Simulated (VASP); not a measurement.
**SrHfO3: Raman and infrared lines**

Aim: the Raman spectrum of SrHfO3 from finite differences. The cell has space group Pm-3m. The start is a cell from a database of measured crystal structures.

Program: VASP 6.6.1. Level of theory: LDA; plane waves and PAW (Hf_sv_GW, Sr_sv, O), in the first sound run; inputs show where later runs differ. Results are calculated unless marked as measured.

## Step 1: Starting point

It takes space group Pm-3m (No. 221, cubic). The conventional cell has a = 4.114 Å, b = 4.114 Å, c = 4.114 Å, α = 90.00°, β = 90.00°, γ = 90.00°. Hf has 6 O at 2.06 Å nearest. Nearest to Sr lie 12 O at 2.91 Å. Nearest to O lie 2 Hf at 2.06 Å and 4 Sr at 2.91 Å. Farther neighbours and most contacts between anions are not listed.

## Step 2: Relaxation

Residual forces or stress would enter what follows, so a relaxation comes first. The thresholds are tight because second derivatives come next.

INCAR reads:

```
SYSTEM = SrHfO3
PREC = Accurate
ENCUT = 520
EDIFF = 1E-08
NELM = 100
ISMEAR = 0
SIGMA = 0.01
LREAL = .FALSE.
ALGO = Normal
GGA = CA
NBANDS = 26
LASPH = .TRUE.
LWAVE = .FALSE.
LCHARG = .FALSE.
KPAR = 2
IBRION = 2
NSW = 60
ISIF = 3
EDIFFG = -0.001
```

POSCAR reads:

```
SrHfO3
1.0
    4.1138000000      0.0000000000      0.0000000000
    0.0000000000      4.1138000000      0.0000000000
    0.0000000000      0.0000000000      4.1138000000
Hf Sr O
1 1 3
Direct
    0.0000000000      0.0000000000      0.0000000000
    0.5000000000      0.5000000000      0.5000000000
    0.5000000000      0.0000000000      0.0000000000
    0.0000000000      0.5000000000      0.0000000000
    0.0000000000      0.0000000000      0.5000000000
```

KPOINTS reads:

```
Automatic mesh
0
Gamma
6 6 6
0 0 0
```

Potentials, in the order of the species: Hf_sv_GW, Sr_sv and O (PBE family, release 64).

Started as:

```
$ mpirun -np 2 vasp_std
```

What it wrote:

```text
[banner, memory and clock lines left out]
running    2 mpi-ranks, on    1 nodes
 distrk:  each k-point on    1 cores,    2 groups
 distr:  one band on    1 cores,    1 groups

 POSCAR found type information on POSCAR HfSrO
 POSCAR found :  3 types and       5 ions
|                                                                             |
|               ----> ADVICE to this user running VASP <----                  |
|                                                                             |
|     You enforced a specific xc type in the INCAR file but a different       |
|     [... a line on the potential file left out ...]
|     I HOPE YOU KNOW WHAT YOU ARE DOING!                                     |
|                                                                             |

 LDA part: xc-table for (Slater(with rela. corr.)+CA(PZ))
 , standard interpolation
 POSCAR, INCAR and KPOINTS ok, starting setup
 FFT: planning ... GRIDC
 FFT: planning ... GRID_SOFT
 FFT: planning ... GRID
 WAVECAR not read
 entering main loop
       N       E                     dE             d eps       ncg     rms          rms(c)
DAV:   1     0.287739614479E+03    0.28774E+03   -0.22694E+04  1040   0.150E+03
DAV:   2    -0.402175004039E+02   -0.32796E+03   -0.32156E+03  1466   0.344E+02
DAV:   3    -0.569249566547E+02   -0.16707E+02   -0.16662E+02  1312   0.855E+01
DAV:   4    -0.575615140075E+02   -0.63656E+00   -0.63594E+00  1728   0.997E+00
DAV:   5    -0.575675180424E+02   -0.60040E-02   -0.60037E-02  1306   0.975E-01    0.903E+01
DAV:   6    -0.503330995929E+02    0.72344E+01   -0.38265E+01  1192   0.328E+01    0.760E+01
DAV:   7    -0.500178217131E+02    0.31528E+00   -0.29084E+00  1356   0.106E+01    0.559E+01
DAV:   8    -0.502206372323E+02   -0.20282E+00   -0.97330E-01  1260   0.743E+00    0.543E+01
DAV:   9    -0.499545109059E+02    0.26613E+00   -0.72447E-01  1176   0.616E+00    0.190E+01
DAV:  10    -0.499547644063E+02   -0.25350E-03   -0.20563E-02  1544   0.817E-01    0.860E+00
DAV:  11    -0.499544534284E+02    0.31098E-03   -0.10072E-03  1356   0.194E-01    0.497E+00
DAV:  12    -0.499543456544E+02    0.10777E-03   -0.28725E-04  1592   0.106E-01    0.174E+00
DAV:  13    -0.499543235340E+02    0.22120E-04   -0.12448E-04  1652   0.607E-02    0.594E-01
DAV:  14    -0.499543246701E+02   -0.11361E-05   -0.79409E-06  1396   0.151E-02    0.296E-01
DAV:  15    -0.499543243558E+02    0.31424E-06   -0.18919E-06  1506   0.808E-03    0.518E-02
DAV:  16    -0.499543243309E+02    0.24950E-07   -0.22853E-07  1402   0.326E-03    0.594E-03
DAV:  17    -0.499543243312E+02   -0.30832E-09   -0.19322E-08  1236   0.875E-04
   1 F= -.49954324E+02 E0= -.49954324E+02  d E =-.499543E+02
 curvature:   0.00 expect dE= 0.000E+00 dE for cont linesearch  0.000E+00
 trial: gam= 0.00000 g(F)=  0.000E+00 g(S)=  0.126E+00 ort = 0.000E+00 (trialstep = 0.100E+01)
 search vector abs. value=  0.126E+00
 bond charge predicted
       N       E                     dE             d eps       ncg     rms          rms(c)
DAV:   1    -0.509446748138E+02   -0.99035E+00   -0.29200E+01  1114   0.417E+01    0.450E+01
DAV:   2    -0.500820859196E+02    0.86259E+00   -0.33834E+00  1084   0.115E+01    0.249E+01
DAV:   3    -0.499818795482E+02    0.10021E+00   -0.14077E-01  1326   0.284E+00    0.149E+01
DAV:   4    -0.499265917904E+02    0.55288E-01   -0.30447E-01  1342   0.345E+00    0.159E+00
DAV:   5    -0.499301917399E+02   -0.35999E-02   -0.17263E-02  1494   0.729E-01    0.314E+00
DAV:   6    -0.499319664824E+02   -0.17747E-02   -0.41841E-04  1452   0.142E-01    0.111E+00
DAV:   7    -0.499337765278E+02   -0.18100E-02   -0.36073E-03  1524   0.314E-01    0.967E-01
DAV:   8    -0.499337699064E+02    0.66214E-05   -0.38189E-04  1364   0.105E-01    0.111E-01
DAV:   9    -0.499337695349E+02    0.37153E-06   -0.29279E-05  1432   0.318E-02    0.197E-01
DAV:  10    -0.499337693272E+02    0.20767E-06   -0.21219E-06  1354   0.920E-03    0.108E-01
DAV:  11    -0.499337693145E+02    0.12703E-07   -0.19637E-07  1656   0.260E-03    0.479E-02
DAV:  12    -0.499337693174E+02   -0.29117E-08   -0.17897E-08  1086   0.759E-04
   2 F= -.49933769E+02 E0= -.49933769E+02  d E =0.205550E-01
[...]
3 F= -.49982484E+02 E0= -.49982484E+02  d E =-.281599E-01
[...]
4 F= -.49982482E+02 E0= -.49982482E+02  d E =-.281575E-01
[...]
5 F= -.49982482E+02 E0= -.49982482E+02  d E =0.294895E-06
 trial-energy change:    0.000000  1 .order    0.000001   -0.000016    0.000018
 step:   0.4410(harm=  0.4287)  dis= 0.00000  next Energy=   -49.982486 (dE=-0.413E-05)
 bond charge predicted
       N       E                     dE             d eps       ncg     rms          rms(c)
DAV:   1    -0.499825149331E+02   -0.33375E-04   -0.83206E-04  1112   0.220E-01    0.203E-01
DAV:   2    -0.499824904077E+02    0.24525E-04   -0.10131E-04  1126   0.626E-02    0.146E-01
DAV:   3    -0.499824876563E+02    0.27514E-05   -0.37449E-06  1356   0.147E-02    0.810E-02
DAV:   4    -0.499824857551E+02    0.19011E-05   -0.90530E-06  1370   0.190E-02    0.939E-03
DAV:   5    -0.499824858821E+02   -0.12698E-06   -0.58592E-07  1524   0.420E-03    0.195E-02
DAV:   6    -0.499824859553E+02   -0.73141E-07   -0.22756E-08  1330   0.989E-04    0.699E-03
DAV:   7    -0.499824859855E+02   -0.30272E-07   -0.13364E-07  1694   0.188E-03    0.308E-03
DAV:   8    -0.499824859860E+02   -0.50750E-09   -0.39576E-09   732   0.416E-04
   6 F= -.49982486E+02 E0= -.49982486E+02  d E =-.413081E-05
 curvature:  -0.21 expect dE=-0.865E-08 dE for cont linesearch -0.865E-08
 trial: gam= 0.00000 g(F)=  0.157E-64 g(S)=  0.404E-07 ort =-0.866E-06 (trialstep = 0.799E+00)
 search vector abs. value=  0.405E-07
 reached required accuracy - stopping structural energy minimisation
```

Elapsed: 39 s, on 2 MPI ranks of AMD EPYC 9R45, shared host; peak memory 0.32 GiB; 77 s of CPU time.

Lines that name or quote the potential files are left out of all logs, and their timing lines are given in words.

From OUTCAR (step 2):

```text
ion  position               nearest neighbor table
   1  0.000  0.000  0.000-   3 2.06   4 2.06   5 2.06   5 2.06   4 2.06   3 2.06   2 3.56   2 3.56
                             2 3.56   2 3.56   2 3.56   2 3.56   2 3.56   2 3.56
   2  0.500  0.500  0.500-   3 2.91   4 2.91   5 2.91   3 2.91   4 2.91   3 2.91   5 2.91   3 2.91
                             4 2.91   5 2.91   4 2.91   5 2.91   1 3.56   1 3.56   1 3.56   1 3.56
   3  0.500  0.000  0.000-   1 2.06   1 2.06   2 2.91   2 2.91   2 2.91   2 2.91
   4  0.000  0.500  0.000-   1 2.06   1 2.06   2 2.91   2 2.91   2 2.91   2 2.91
   5  0.000  0.000  0.500-   1 2.06   1 2.06   2 2.91   2 2.91   2 2.91   2 2.91

  LATTYP: Found a simple cubic cell.
 ALAT       =     4.1138000000

 Subroutine GETGRP returns: Found 48 space group operations
 (whereof 48 operations were pure point group operations)

The static configuration has the point symmetry O_h .

 Found     20 irreducible k-points:

   k-points           NKPTS =     20   k-points in BZ     NKDIM =     20   number of bands    NBANDS=     26

   dimension x,y,z NGX =    32 NGY =   32 NGZ =   32
   dimension x,y,z NGXF=    64 NGYF=   64 NGZF=   64

   ENCUT  =  520.0 eV  38.22 Ry    6.18 a.u.   7.65  7.65  7.65*2*pi/ulx,y,z

   NELECT =      40.0000    total number of electrons

 k-points in reciprocal lattice and weights: Automatic mesh
   0.00000000  0.00000000  0.00000000       0.005
   0.16666667  0.00000000  0.00000000       0.028
   0.33333333  0.00000000  0.00000000       0.028
   0.50000000  0.00000000  0.00000000       0.014
   0.16666667  0.16666667  0.00000000       0.056
   0.33333333  0.16666667  0.00000000       0.111
   0.50000000  0.16666667  0.00000000       0.056
   0.33333333  0.33333333  0.00000000       0.056
   0.50000000  0.33333333  0.00000000       0.056
[...]
0.50000000  0.50000000  0.33333333       0.028
   0.50000000  0.50000000  0.50000000       0.005

 average (electrostatic) potential at core
       1 -85.0915       2 -35.1584       3 -69.3039       4 -69.3039       5 -69.3039

 E-fermi :   3.6685

 k-point     1 :       0.0000    0.0000    0.0000
  band No.  band energies     occupation
    ...
     16       2.4706      2.00000
     17       2.4706      2.00000
     18       3.3105      2.00000
     19       3.3105      2.00000
     20       3.3105      2.00000
     21       7.1571      0.00000
     22       7.1571      0.00000
     23       7.1571      0.00000
     24       8.1738      0.00000
     25       8.4025      0.00000
    ...

 k-point     2 :       0.1667    0.0000    0.0000
  band No.  band energies     occupation
    ...
     16       2.1843      2.00000
     17       2.2647      2.00000
     18       2.4577      2.00000
     19       3.2290      2.00000
     20       3.2290      2.00000
     21       7.2823      0.00000
     22       7.8470      0.00000
     23       7.8470      0.00000
     24       8.7103      0.00000
     25       8.8297      0.00000
    ...

 k-point     3 :       0.3333    0.0000    0.0000
  band No.  band energies     occupation
    ...
     16       1.6854      2.00000
     17       1.6854      2.00000
     18       1.9056      2.00000
     19       3.1419      2.00000
     20       3.1419      2.00000
     21       7.5805      0.00000
     22       9.2678      0.00000
     23       9.2678      0.00000
     24       9.5363      0.00000
     25       9.6837      0.00000
    ...

  Total       -0.0011812     -0.0011812     -0.0011812     -0.0000000      0.0000000     -0.0000000
  in kB       -0.0279196     -0.0279196     -0.0279196     -0.0000000      0.0000000     -0.0000000
  external PRESSURE =      -0.0279196 kB  Pullay stress =       0.0000000 kB

  energy-cutoff  :      520.00
  volume of cell :       67.78
      direct lattice vectors                 reciprocal lattice vectors
     4.077331759  0.000000000 -0.000000000     0.245258434  0.000000000  0.000000000
    -0.000000000  4.077331759  0.000000000    -0.000000000  0.245258434  0.000000000
    -0.000000000 -0.000000000  4.077331759     0.000000000 -0.000000000  0.245258434

 POSITION                                       TOTAL-FORCE (eV/Angst)
 -----------------------------------------------------------------------------------
      0.00000      0.00000      0.00000         0.000000      0.000000      0.000000
      2.03867      2.03867      2.03867        -0.000000     -0.000000      0.000000
      2.03867      0.00000     -0.00000         0.000000      0.000000      0.000000
     -0.00000      2.03867      0.00000         0.000000      0.000000      0.000000
     -0.00000     -0.00000      2.03867         0.000000     -0.000000      0.000000
 -----------------------------------------------------------------------------------
    total drift:                                0.000000      0.000000     -0.000000

  FREE ENERGIE OF THE ION-ELECTRON SYSTEM (eV)
  ---------------------------------------------------
  free  energy   TOTEN  =       -49.9824859860 eV

  energy  without entropy=      -49.9824859860  energy(sigma->0) =      -49.98248599

 reached required accuracy - stopping structural energy minimisation

[... 3 further parts left out ...]
```

CONTCAR:

```
SrHfO3
   1.00000000000000
     4.0773317586172118    0.0000000000000000   -0.0000000000000000
    -0.0000000000000000    4.0773317586172118    0.0000000000000000
    -0.0000000000000000   -0.0000000000000000    4.0773317586172118
  Hf              Sr              O
     1     1     3
Direct
     0.0000000000000000    0.0000000000000000    0.0000000000000000
     0.5000000000000000    0.5000000000000000    0.5000000000000000
     0.5000000000000000    0.0000000000000000    0.0000000000000000
     0.0000000000000000    0.5000000000000000    0.0000000000000000
     0.0000000000000000    0.0000000000000000    0.5000000000000000
```

The PAW data sets were made with PBE, though LDA sets exist; this is a small mismatch. The run keeps the 48 symmetry operations of its start, so it cannot find a distortion of lower symmetry.

Step by step:

```tsv
step	energy less that of the first step (eV)	largest force (eV/Å)	pressure (GPa)	volume (Å³)
1	0.0000	0.0000	-4.80	69.62
2	0.0206	0.0000	7.03	65.50
3	-0.0282	0.0000	-0.04	67.80
4	-0.0282	0.0000	0.06	67.76
5	-0.0282	0.0000	-0.06	67.81
6	-0.0282	0.0000	0.00	67.78
```

```tsv
conventional cell, symmetrised	before	after	change
a (Å)	4.114	4.077	-0.9 %
b (Å)	4.114	4.077	-0.9 %
c (Å)	4.114	4.077	-0.9 %
volume (Å³/atom)	13.92	13.56	-2.6 %
```

Final coordinates:

```xyz
5
Lattice="4.0773 0.0000 0.0000 0.0000 4.0773 0.0000 0.0000 0.0000 4.0773" Properties=species:S:1:pos:R:3 pbc="T T T"
Hf    0.0000    0.0000    0.0000
Sr    2.0387    2.0387    2.0387
O     2.0387    0.0000    0.0000
O     0.0000    2.0387    0.0000
O     0.0000    0.0000    2.0387
```

This step gave:

```yaml
free_energy_toten: -49.98 eV
fermi_energy: 3.668 eV
pressure: -0.002792 GPa
```

The forces stay under 1e-4 eV/Å, and the volume now lies -2.6 % from that of the session's start.

## Step 3: Relaxation

The volume changed, so the plane-wave basis no longer fits the cell; a second relaxation starts from a basis rebuilt for the new cell, with the mesh that the input shows.

INCAR is that of step 2.

POSCAR, as its differences from that of step 2:

```diff
@@ -2,5 +2,5 @@
 1.0
-    4.1138000000      0.0000000000      0.0000000000
-    0.0000000000      4.1138000000      0.0000000000
-    0.0000000000      0.0000000000      4.1138000000
+    4.0773317586      0.0000000000      0.0000000000
+    0.0000000000      4.0773317586      0.0000000000
+    0.0000000000      0.0000000000      4.0773317586
 Hf Sr O
```

KPOINTS is that of step 2.

Started as:

```
$ mpirun -np 2 vasp_std
```

What it wrote:

```text
[banner, memory and clock lines left out]
running    2 mpi-ranks, on    1 nodes
[...]
[... a notice as in an earlier step ...]

 LDA part: xc-table for (Slater(with rela. corr.)+CA(PZ))
 , standard interpolation
 POSCAR, INCAR and KPOINTS ok, starting setup
[...]
entering main loop
       N       E                     dE             d eps       ncg     rms          rms(c)
DAV:   1     0.278415418667E+03    0.27842E+03   -0.22795E+04  1040   0.151E+03
DAV:   2    -0.402212048339E+02   -0.31864E+03   -0.30992E+03  1386   0.345E+02
DAV:   3    -0.568554685855E+02   -0.16634E+02   -0.16582E+02  1364   0.850E+01
DAV:   4    -0.575135116802E+02   -0.65804E+00   -0.65736E+00  1714   0.965E+00
[...]
DAV:  15    -0.499792197457E+02    0.51458E-06   -0.29886E-06  1444   0.984E-03    0.338E-02
DAV:  16    -0.499792197347E+02    0.10976E-07   -0.21719E-07  1400   0.304E-03    0.105E-02
DAV:  17    -0.499792197355E+02   -0.81445E-09   -0.11204E-08   996   0.713E-04
   1 F= -.49979220E+02 E0= -.49979220E+02  d E =-.499792E+02
[...]
DAV:   8    -0.499792180612E+02   -0.88085E-09   -0.91639E-09   948   0.613E-04
   2 F= -.49979218E+02 E0= -.49979218E+02  d E =0.167433E-05
 trial-energy change:    0.000002  1 .order    0.000001   -0.000008    0.000011
 step:   0.4039(harm=  0.4315)  dis= 0.00000  next Energy=   -49.979221 (dE=-0.164E-05)
[...]
N       E                     dE             d eps       ncg     rms          rms(c)
DAV:   1    -0.499792441449E+02   -0.26085E-04   -0.65418E-04  1128   0.195E-01    0.181E-01
DAV:   2    -0.499792248705E+02    0.19274E-04   -0.79325E-05  1150   0.555E-02    0.129E-01
DAV:   3    -0.499792227039E+02    0.21666E-05   -0.29350E-06  1364   0.130E-02    0.716E-02
DAV:   4    -0.499792212102E+02    0.14937E-05   -0.70927E-06  1376   0.168E-02    0.829E-03
DAV:   5    -0.499792213108E+02   -0.10054E-06   -0.45938E-07  1538   0.372E-03    0.173E-02
DAV:   6    -0.499792213682E+02   -0.57488E-07   -0.17745E-08  1298   0.869E-04    0.619E-03
DAV:   7    -0.499792213919E+02   -0.23614E-07   -0.10605E-07  1662   0.166E-03    0.290E-03
DAV:   8    -0.499792213922E+02   -0.38926E-09   -0.30249E-09   746   0.365E-04
   3 F= -.49979221E+02 E0= -.49979221E+02  d E =-.165673E-05
[...]
reached required accuracy - stopping structural energy minimisation
```

It took 20 s on 2 MPI ranks; peak memory 0.31 GiB.

From OUTCAR (step 3):

```text
  Total       -0.0011045     -0.0011045     -0.0011045     -0.0000000      0.0000000      0.0000000
  in kB       -0.0261121     -0.0261121     -0.0261121     -0.0000000      0.0000000      0.0000000
  external PRESSURE =      -0.0261121 kB  Pullay stress =       0.0000000 kB

 POSITION                                       TOTAL-FORCE (eV/Angst)
 -----------------------------------------------------------------------------------
      0.00000      0.00000      0.00000        -0.000000     -0.000000      0.000000
      2.03853      2.03853      2.03853         0.000000      0.000000      0.000000
      2.03853      0.00000     -0.00000        -0.000000     -0.000000      0.000000
     -0.00000      2.03853      0.00000        -0.000000     -0.000000      0.000000
      0.00000      0.00000      2.03853         0.000000      0.000000      0.000000
 -----------------------------------------------------------------------------------
    total drift:                                0.000000     -0.000000      0.000000

  FREE ENERGIE OF THE ION-ELECTRON SYSTEM (eV)
  ---------------------------------------------------
  free  energy   TOTEN  =       -49.9792213922 eV

  energy  without entropy=      -49.9792213922  energy(sigma->0) =      -49.97922139

[... 2 parts as in an earlier step ...]

[... 2 further parts left out ...]
[key lines of the parts left out:]
E-fermi :   3.6951
```

Little changed from the start: no atom moved by 0.005 Å and no cell edge by 0.1 %.

Numbers from this step:

- Fermi energy: 3.695 eV
- pressure: -0.002611 GPa

The forces stay under 1e-4 eV/Å, and the volume now lies -2.7 % from that of the session's start.

[end of part 1 of 5]

[Lines on the potential files, build, host, timing and source positions are cut from VASP's logs without a mark.]

[Logs are printed without paths, hosts, clocks, repeated set-up lines and the standing remarks that a program may print on its own settings, such as how far it seeks lower states.]

[Hosts, paths, dates, database ids (printed as entryN), source tags and the programs' standing remarks are cut or masked in the printed files.]
